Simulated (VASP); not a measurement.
# Sr2Rh (Fm-3m) in VASP: a series of runs

The runs below take Sr2Rh through single point, with PBEsol.

All numbers are computed with VASP 6.6.1; they aren't measurements. Logs are shortened: lines on timing, memory, paths and dates and some standing lists are left out, and cuts for length are marked.

**1. The cell of the first run**

It takes space group Fm-3m (No. 225, cubic). Conventional cell: a = 7.398 Å, b = 7.398 Å, c = 7.398 Å, α = 90.00°, β = 90.00°, γ = 90.00°. Within 4.2 Å of Sr (site symmetry -43m) lie 4 Rh at 3.20 Å and 6 Sr at 3.70 Å. Within 4.2 Å of Rh (site symmetry m-3m) lie 8 Sr at 3.20 Å.

**2. Single point, PBEsol**

INCAR reads:

```
SYSTEM = Sr2Rh
  PREC = Accurate
  ENCUT = 520
  EDIFF = 1E-7
  ISMEAR = 1
  SIGMA = 0.1
  LREAL = .False.
  LASPH = .True.
  NELM = 100
  ALGO = Normal
  ISIF = 2
  LWAVE = .False.
  LCHARG = .False.
  GGA = PS
  NBANDS = 24
```

KPOINTS reads:

```
regular mesh
0
Gamma
  7 7 7
  0 0 0
```

POSCAR reads:

```
Sr2Rh
1.0
    0.0000000000      3.6990044570      3.6990044570
    3.6990044570      0.0000000000      3.6990044570
    3.6990044570      3.6990044570      0.0000000000
Sr Rh
2 1
Direct
    0.7500000000      0.7500000000      0.7500000000
    0.2500000000      0.2500000000      0.2500000000
    0.0000000000      0.0000000000      0.0000000000
```

Potentials or basis: VASP PAW PBE potentials, release 64 (Sr_sv, Rh_pv).

On the command line:

```bash
cat potpaw_PBE.64/Sr_sv/POTCAR potpaw_PBE.64/Rh_pv/POTCAR > POTCAR
mpirun -np 1 vasp_std > vasp.out
```

OUTCAR:

```text
SYSTEM = Sr2Rh
   PREC = Accurate
   ENCUT = 520
   EDIFF = 1E-7
   ISMEAR = 1
   LREAL = .False.
   LASPH = .True.
   NELM = 100
   ISIF = 2
   GGA = PS

 ion  position               nearest neighbor table
   1  0.750  0.750  0.750-   3 3.20   3 3.20   3 3.20   3 3.20   2 3.70   2 3.70   2 3.70   2 3.70
                             2 3.70   2 3.70
   2  0.250  0.250  0.250-   3 3.20   3 3.20   3 3.20   3 3.20   1 3.70   1 3.70   1 3.70   1 3.70
                             1 3.70   1 3.70
   3  0.000  0.000  0.000-   1 3.20   1 3.20   1 3.20   2 3.20   2 3.20   2 3.20   2 3.20   1 3.20

  LATTYP: Found a face centered cubic cell.
 ALAT       =     7.3980089140

  Lattice vectors:

 A1 = (   0.0000000000,   3.6990044570,   3.6990044570)
 A2 = (   3.6990044570,   0.0000000000,   3.6990044570)
 A3 = (   3.6990044570,   3.6990044570,   0.0000000000)

Analysis of symmetry for initial positions (statically):
=====================================================================
 Subroutine PRICEL returns:
 Original cell was already a primitive cell.

 Routine SETGRP: Setting up the symmetry group for a
 face centered cubic supercell.

 Subroutine GETGRP returns: Found 48 space group operations
 (whereof 48 operations were pure point group operations)
 out of a pool of 48 trial point group operations.

The static configuration has the point symmetry O_h .

Analysis of symmetry for dynamics (positions and initial velocities):
=====================================================================
 Subroutine PRICEL returns:
 Original cell was already a primitive cell.

 Routine SETGRP: Setting up the symmetry group for a
 face centered cubic supercell.

 Subroutine GETGRP returns: Found 48 space group operations
 (whereof 48 operations were pure point group operations)
 out of a pool of 48 trial point group operations.

The dynamic configuration has the point symmetry O_h .

 Subroutine INISYM returns: Found 48 space group operations
 (whereof 48 operations are pure point group operations),
 and found     1 'primitive' translations

----------------------------------------------------------------------------------------

                                     Primitive cell

  volume of cell :     101.2242

  direct lattice vectors                    reciprocal lattice vectors
     0.000000000  3.699004457  3.699004457    -0.135171505  0.135171505  0.135171505
     3.699004457  0.000000000  3.699004457     0.135171505 -0.135171505  0.135171505
     3.699004457  3.699004457  0.000000000     0.135171505  0.135171505 -0.135171505

  length of vectors
     5.231182270  5.231182270  5.231182270     0.234123915  0.234123915  0.234123915

  position of ions in fractional coordinates (direct lattice)
     0.750000000  0.750000000  0.750000000
     0.250000000  0.250000000  0.250000000
     0.000000000  0.000000000  0.000000000

  ion indices of the primitive-cell ions
   primitive index   ion index
                 1           1
                 2           2
                 3           3

----------------------------------------------------------------------------------------

 KPOINTS: regular mesh

Automatic generation of k-mesh.
 Grid dimensions read from file:
 generate k-points for:    7    7    7

 Generating k-lattice:

  Cartesian coordinates                     Fractional coordinates (reciprocal lattice)
    -0.019310215  0.019310215  0.019310215     0.142857143  0.000000000  0.000000000
     0.019310215 -0.019310215  0.019310215     0.000000000  0.142857143  0.000000000
     0.019310215  0.019310215 -0.019310215     0.000000000  0.000000000  0.142857143

  Length of vectors
     0.033446274  0.033446274  0.033446274

  Shift w.r.t. Gamma in fractional coordinates (k-lattice)
     0.000000000  0.000000000  0.000000000

 Subroutine IBZKPT returns following result:
 ===========================================

 Found     20 irreducible k-points:

 Following reciprocal coordinates:
            Coordinates               Weight
  0.000000  0.000000  0.000000      1.000000
  0.142857  0.000000  0.000000      8.000000
  0.285714  0.000000  0.000000      8.000000
  0.428571  0.000000  0.000000      8.000000
  0.142857  0.142857  0.000000      6.000000
  0.285714  0.142857  0.000000     24.000000
[... 12 lines left out ...]
 -0.428571  0.428571  0.142857     24.000000
 -0.285714  0.428571  0.142857     24.000000
   k-points           NKPTS =     20   k-points in BZ     NKDIM =     20   number of bands    NBANDS=     24
   number of dos      NEDOS =    301   number of ions     NIONS =      3
   total plane-waves  NPLWV =  64000
   dimension x,y,z NGX =    40 NGY =   40 NGZ =   40
   dimension x,y,z NGXF=    80 NGYF=   80 NGZF=   80
   ions per type =               2   1
   NGX,Y,Z   is equivalent  to a cutoff of  12.71, 12.71, 12.71 a.u.
   NGXF,Y,Z  is equivalent  to a cutoff of  25.42, 25.42, 25.42 a.u.
 SYSTEM =  Sr2Rh
   PREC   = accura    normal or accurate (medium, high low for compatibility)
   ISTART =      0    job   : 0-new  1-cont  2-samecut
   ICHARG =      2    charge: 1-file 2-atom 10-const
   ISPIN  =      1    spin polarized calculation?
   LNONCOLLINEAR =      F non collinear calculations
   LSORBIT =      F    spin-orbit coupling
   LASPH  =      T    aspherical Exc in radial PAW
   ENCUT  =  520.0 eV  38.22 Ry    6.18 a.u.   9.73  9.73  9.73*2*pi/ulx,y,z
   NELM   =    100;   NELMIN=  2; NELMDL= -5     # of ELM steps
   EDIFF  = 0.1E-06   stopping-criterion for ELM
   LREAL  =      F    real-space projection
   EDIFFG = 0.1E-05   stopping-criterion for IOM
   NSW    =      0    number of steps for IOM
   IBRION =     -1    ionic relax: 0-MD 1-quasi-New 2-CG
   NFREE  =      0    steps in history (QN), initial steepest desc. (CG)
   ISIF   =      2    stress and relaxation
   ISYM   =      2    0-nonsym 1-usesym 2-fastsym
   POTIM  = 0.5000    time-step for ionic-motion
   TEBEG  =    0.0;   TEEND  =   0.0 temperature during run
   PSTRESS=    0.0 pullay stress
   NELECT =      35.0000    total number of electrons
   NUPDOWN=      -1.0000    fix difference up-down
   EMIN   =  10.00;   EMAX   =-10.00  energy-range for DOS
   EFERMI =   0.00;   METHOD = LEGACY
   ISMEAR =     1;   SIGMA  =   0.10  broadening in eV -4-tet -1-fermi 0-gaus
   EFERMI_NEDOS =   21; number of points for ismear=-14 and -15
   IALGO  =     38    algorithm
   IMIX   =      4    mixing-type and parameters
     AMIX     =   0.40;   BMIX     =  1.00
     AMIX_MAG =   1.60;   BMIX_MAG =  1.00
  volume/ion in A,a.u.               =      33.74       227.70
  Fermi-wavevector in a.u.,A,eV,Ry     =   1.149042  2.171375 17.963746  1.320298
  Thomas-Fermi vector in A             =   2.285714
   LORBIT       =      0    0 simple, 1 ext, 2 COOP (PROOUT), +10 PAW based schemes
   GGA     = PS    functional components
   LHFCALC =     F    Hartree Fock is set to
   AEXX    =    0.0000 exact exchange contribution
   IVDW    =     0    specifies the selected vdW correction
   LEPSILON=     F    determine dielectric tensor
   LRPA    =     F    only Hartree local field effects (RPA)
 non-spin polarized calculation
 Methfessel and Paxton  Order N= 1 SIGMA  =   0.10
  energy-cutoff  :      520.00
  volume of cell :      101.22
 maximum number of plane-waves:      2738
   NGX = 19   NGY = 19   NGZ = 19

 number of electron      34.9999993 magnetization

 Free energy of the ion-electron system (eV)
  ---------------------------------------------------
  ext. energy  EPLUGINS =         0.00000000
  ---------------------------------------------------
  free energy    TOTEN  =       -11.90687757 eV

  energy without entropy =      -11.90196267  energy(sigma->0) =      -11.90523927

 E-fermi :   2.7474     XC(G=0):  -8.9570

 val. band max:        2.7136717917   @ k =  -0.4286   0.2857   0.0000
 cond. band min:       2.7574702461   @ k =  -0.2857   0.1429   0.0000
 fundamental gap:      0.0437984544
 Fermi energy:         2.7473636673

 k-point     1 :       0.0000    0.0000    0.0000
  band No.  band energies     occupation
      1     -42.0595      2.00000
      2     -42.0595      2.00000
      3     -42.0595      2.00000
      4     -32.5416      2.00000
      5     -32.4485      2.00000
      6     -14.7300      2.00000
[... 16 lines left out ...]
     23       7.5102      0.00000
     24       9.2863      0.00000

 k-point     2 :       0.1429    0.0000    0.0000
  band No.  band energies     occupation
      1     -42.0595      2.00000
      2     -42.0595      2.00000
      3     -42.0595      2.00000
      4     -32.5367      2.00000
      5     -32.4531      2.00000
      6     -14.7166      2.00000
[... 16 lines left out ...]
     23       8.0786      0.00000
     24       8.4207      0.00000

 k-point     3 :       0.2857    0.0000    0.0000
  band No.  band energies     occupation
      1     -42.0597      2.00000
      2     -42.0595      2.00000
      3     -42.0595      2.00000
      4     -32.5233      2.00000
      5     -32.4657      2.00000
      6     -14.6797      2.00000
[... 16 lines left out ...]
     23       7.0927      0.00000
     24       7.7949      0.00000

 k-point     4 :       0.4286    0.0000    0.0000
  band No.  band energies     occupation
      1     -42.0598      2.00000
      2     -42.0595      2.00000
      3     -42.0595      2.00000
      4     -32.5044      2.00000
      5     -32.4839      2.00000
      6     -14.6262      2.00000
[... 16 lines left out ...]
     23       6.2335      0.00000
     24       6.9012      0.00000

 k-point     5 :       0.1429    0.1429    0.0000
  band No.  band energies     occupation
      1     -42.0595      2.00000
      2     -42.0595      2.00000
      3     -42.0595      2.00000
      4     -32.5354      2.00000
      5     -32.4543      2.00000
      6     -14.7390      2.00000
[... 16 lines left out ...]
     23       8.1806      0.00000
     24       8.2951      0.00000

 k-point     6 :       0.2857    0.1429    0.0000
  band No.  band energies     occupation
      1     -42.0596      2.00000
      2     -42.0595      2.00000
      3     -42.0595      2.00000
      4     -32.5256      2.00000
      5     -32.4633      2.00000
      6     -14.7331      2.00000
[... 16 lines left out ...]
     23       7.2455      0.00000
     24       7.4854      0.00000
[... 271 lines left out ...]
 k-point    17 :       0.4286    0.2857    0.1429
  band No.  band energies     occupation
      1     -42.0597      2.00000
      2     -42.0596      2.00000
      3     -42.0595      2.00000
      4     -32.5156      2.00000
      5     -32.4727      2.00000
      6     -14.7715      2.00000
[... 16 lines left out ...]
     23       6.6476      0.00000
     24       6.8090      0.00000

 k-point    18 :      -0.4286    0.2857    0.1429
  band No.  band energies     occupation
      1     -42.0597      2.00000
      2     -42.0596      2.00000
      3     -42.0595      2.00000
      4     -32.5015      2.00000
      5     -32.4863      2.00000
      6     -14.7770      2.00000
[... 16 lines left out ...]
     23       6.1685      0.00000
     24       6.5688      0.00000

 k-point    19 :      -0.4286    0.4286    0.1429
  band No.  band energies     occupation
      1     -42.0598      2.00000
      2     -42.0596      2.00000
      3     -42.0596      2.00000
      4     -32.5045      2.00000
      5     -32.4830      2.00000
      6     -14.8194      2.00000
[... 16 lines left out ...]
     23       6.0921      0.00000
     24       6.7865      0.00000

 k-point    20 :      -0.2857    0.4286    0.1429
  band No.  band energies     occupation
      1     -42.0597      2.00000
      2     -42.0597      2.00000
      3     -42.0595      2.00000
      4     -32.4955      2.00000
      5     -32.4919      2.00000
      6     -14.8222      2.00000
[... 16 lines left out ...]
     23       5.9181      0.00000
     24       6.6748      0.00000

------------------------ aborting loop because EDIFF is reached ----------------------------------------

  FORCE on cell =-STRESS in cart. coord.  units (eV):
  Direction    XX          YY          ZZ          XY          YZ          ZX
  --------------------------------------------------------------------------------------
  -------------------------------------------------------------------------------------
  Total       -1.4764337     -1.4764337     -1.4764337     -0.0000000      0.0000000      0.0000000
  in kB      -23.3689916    -23.3689916    -23.3689916     -0.0000000      0.0000000      0.0000000
  external PRESSURE =     -23.3689916 kB  Pullay stress =       0.0000000 kB

 VOLUME and BASIS-vectors are now :
 -----------------------------------------------------------------------------
  energy-cutoff  :      520.00
  volume of cell :      101.22
      direct lattice vectors                 reciprocal lattice vectors
     0.000000000  3.699004457  3.699004457    -0.135171505  0.135171505  0.135171505
     3.699004457  0.000000000  3.699004457     0.135171505 -0.135171505  0.135171505
     3.699004457  3.699004457  0.000000000     0.135171505  0.135171505 -0.135171505

 POSITION                                       TOTAL-FORCE (eV/Angst)
 -----------------------------------------------------------------------------------
      5.54851      5.54851      5.54851         0.000000      0.000000      0.000000
      1.84950      1.84950      1.84950        -0.000000     -0.000000     -0.000000
      0.00000      0.00000      0.00000        -0.000000      0.000000      0.000000
 -----------------------------------------------------------------------------------
    total drift:                               -0.000000      0.000000      0.000000

  FREE ENERGIE OF THE ION-ELECTRON SYSTEM (eV)
  ---------------------------------------------------
  free  energy   TOTEN  =       -11.9068775714 eV

  energy  without entropy=      -11.9019626732  energy(sigma->0) =      -11.90523927
```

Wall time 92 s (1 thread of Intel Xeon 8259CL, shared host); peak memory 0.27 GiB.

Results:

```yaml
Free_energy: -11.9069 eV
Pressure: -2.3 GPa
Band_gap_on_the_k_mesh: zero (an odd number of electrons rules out a gap without spin polarisation)
```

Caveat: the PAW data sets were made with another functional, which shifts forces and pressure a little.

(Part 1 of 2 ends here.)
